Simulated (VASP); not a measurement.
# CoSi2: pressure against volume, fitted and tested on a withheld row

The database entry behind the starting cell differs from later determinations by our own check (0.1 to 0.3 % short, probably kX units), so it need not match the best structure at ambient conditions.

System: CoSi2, 1 Co and 2 Si in the cell, space group Fm-3m. From the study “CoSi2 with SCAN: from relaxation to properties”.

Method: SCAN, zero-moment start; plane waves and PAW (Co, Si) (VASP 6.6.1). Settings shared by all rows: PAW datasets (Co, Si), PAW release PBE 64, 7×7×7 k-mesh, ENCUT 400 eV, ISMEAR 0, SIGMA 0.05 eV. At SCAN the magnetic starts gave no state below the non-magnetic one; other levels were not tested for magnetism. The k-sampling is coarse for a metal, so the Fermi level, pressures and the shape of the cell carry errors. With an odd electron count and no spin the cell is a metal by construction. No search among competing phases was made, and a listed structure need not be the one stable at ambient conditions. All values are for a static lattice at zero temperature.

Each row is one run; the cell is scaled evenly and the fractional positions agree within 0.0002.

Results; the value marked ? is withheld:

```tsv
volume (Å³/atom)	pressure (GPa)
11.656	14.00
11.904	8.80
12.152	4.12
12.4	?
12.648	-3.73
12.896	-7.07
13.143	-10.06
```

Q: What pressure should the row at volume = 12.4 Å³/atom hold? Fit a suitable law to the other rows.

**Law.** The bulk modulus is B = −dP/d ln V, and it changes with volume, so the pressure is fitted as a parabola in u = ln(V/12.4). In symbols, P = c0 + c1 u + c2 u², with pressure in GPa.

**Fit.** Least squares on 6 rows gives c0 = -0.024046, c1 = -198.192 and c2 = 452.565.

```tsv
volume (Å³/atom)	u	computed	fit	computed − fit
11.656	-0.061875	14.00	13.972	0.028
11.904	-0.040822	8.80	8.821	-0.021
12.152	-0.020203	4.12	4.165	-0.045
12.648	0.019803	-3.73	-3.771	0.041
12.896	0.039221	-7.07	-7.101	0.031
13.143	0.058193	-10.06	-10.025	-0.035
```

At V = 12.4, where u = 0, the slope gives B = −dP/d ln V = 198 GPa. The fit crosses zero pressure at u = -1.2e-4, V = 12.4 Å³/atom.

**Prediction.** At volume = 12.4 Å³/atom, u = 0, so the law predicts -0.024 GPa. The computed value is -0.08 GPa, 0.056 below the prediction. The row lies between fitted rows, so this is an interpolation. The miss is 1.6 times the rms residual of the fit, 0.034.

Wall times in the study that this comes from, which may hold more runs than are used here (VASP, SCF, SCAN, spin-polarised, CoSi2, 3 atoms, k-mesh 7×7×7, cutoff 400 eV): 7 runs, 8.6 to 14 s each, on 8 MPI ranks of Intel Xeon 6975P-C (Granite Rapids), shared host.

[Lines on the potential files, build, host, timing and source positions are cut from VASP's logs without a mark.]

[Logs are printed without paths, hosts, clocks, repeated set-up lines and the standing remarks that a program may print on its own settings, such as how far it seeks lower states.]

[Hosts, paths, dates, database ids (printed as entryN), source tags and the programs' standing remarks are cut or masked in the printed files.]

[A measured line is paired with the nearest computed mode of its activity, which favours agreement.]

[In band tables of VASP the shares of atoms and orbitals are scaled to a sum of 1 inside the atoms' spheres.]
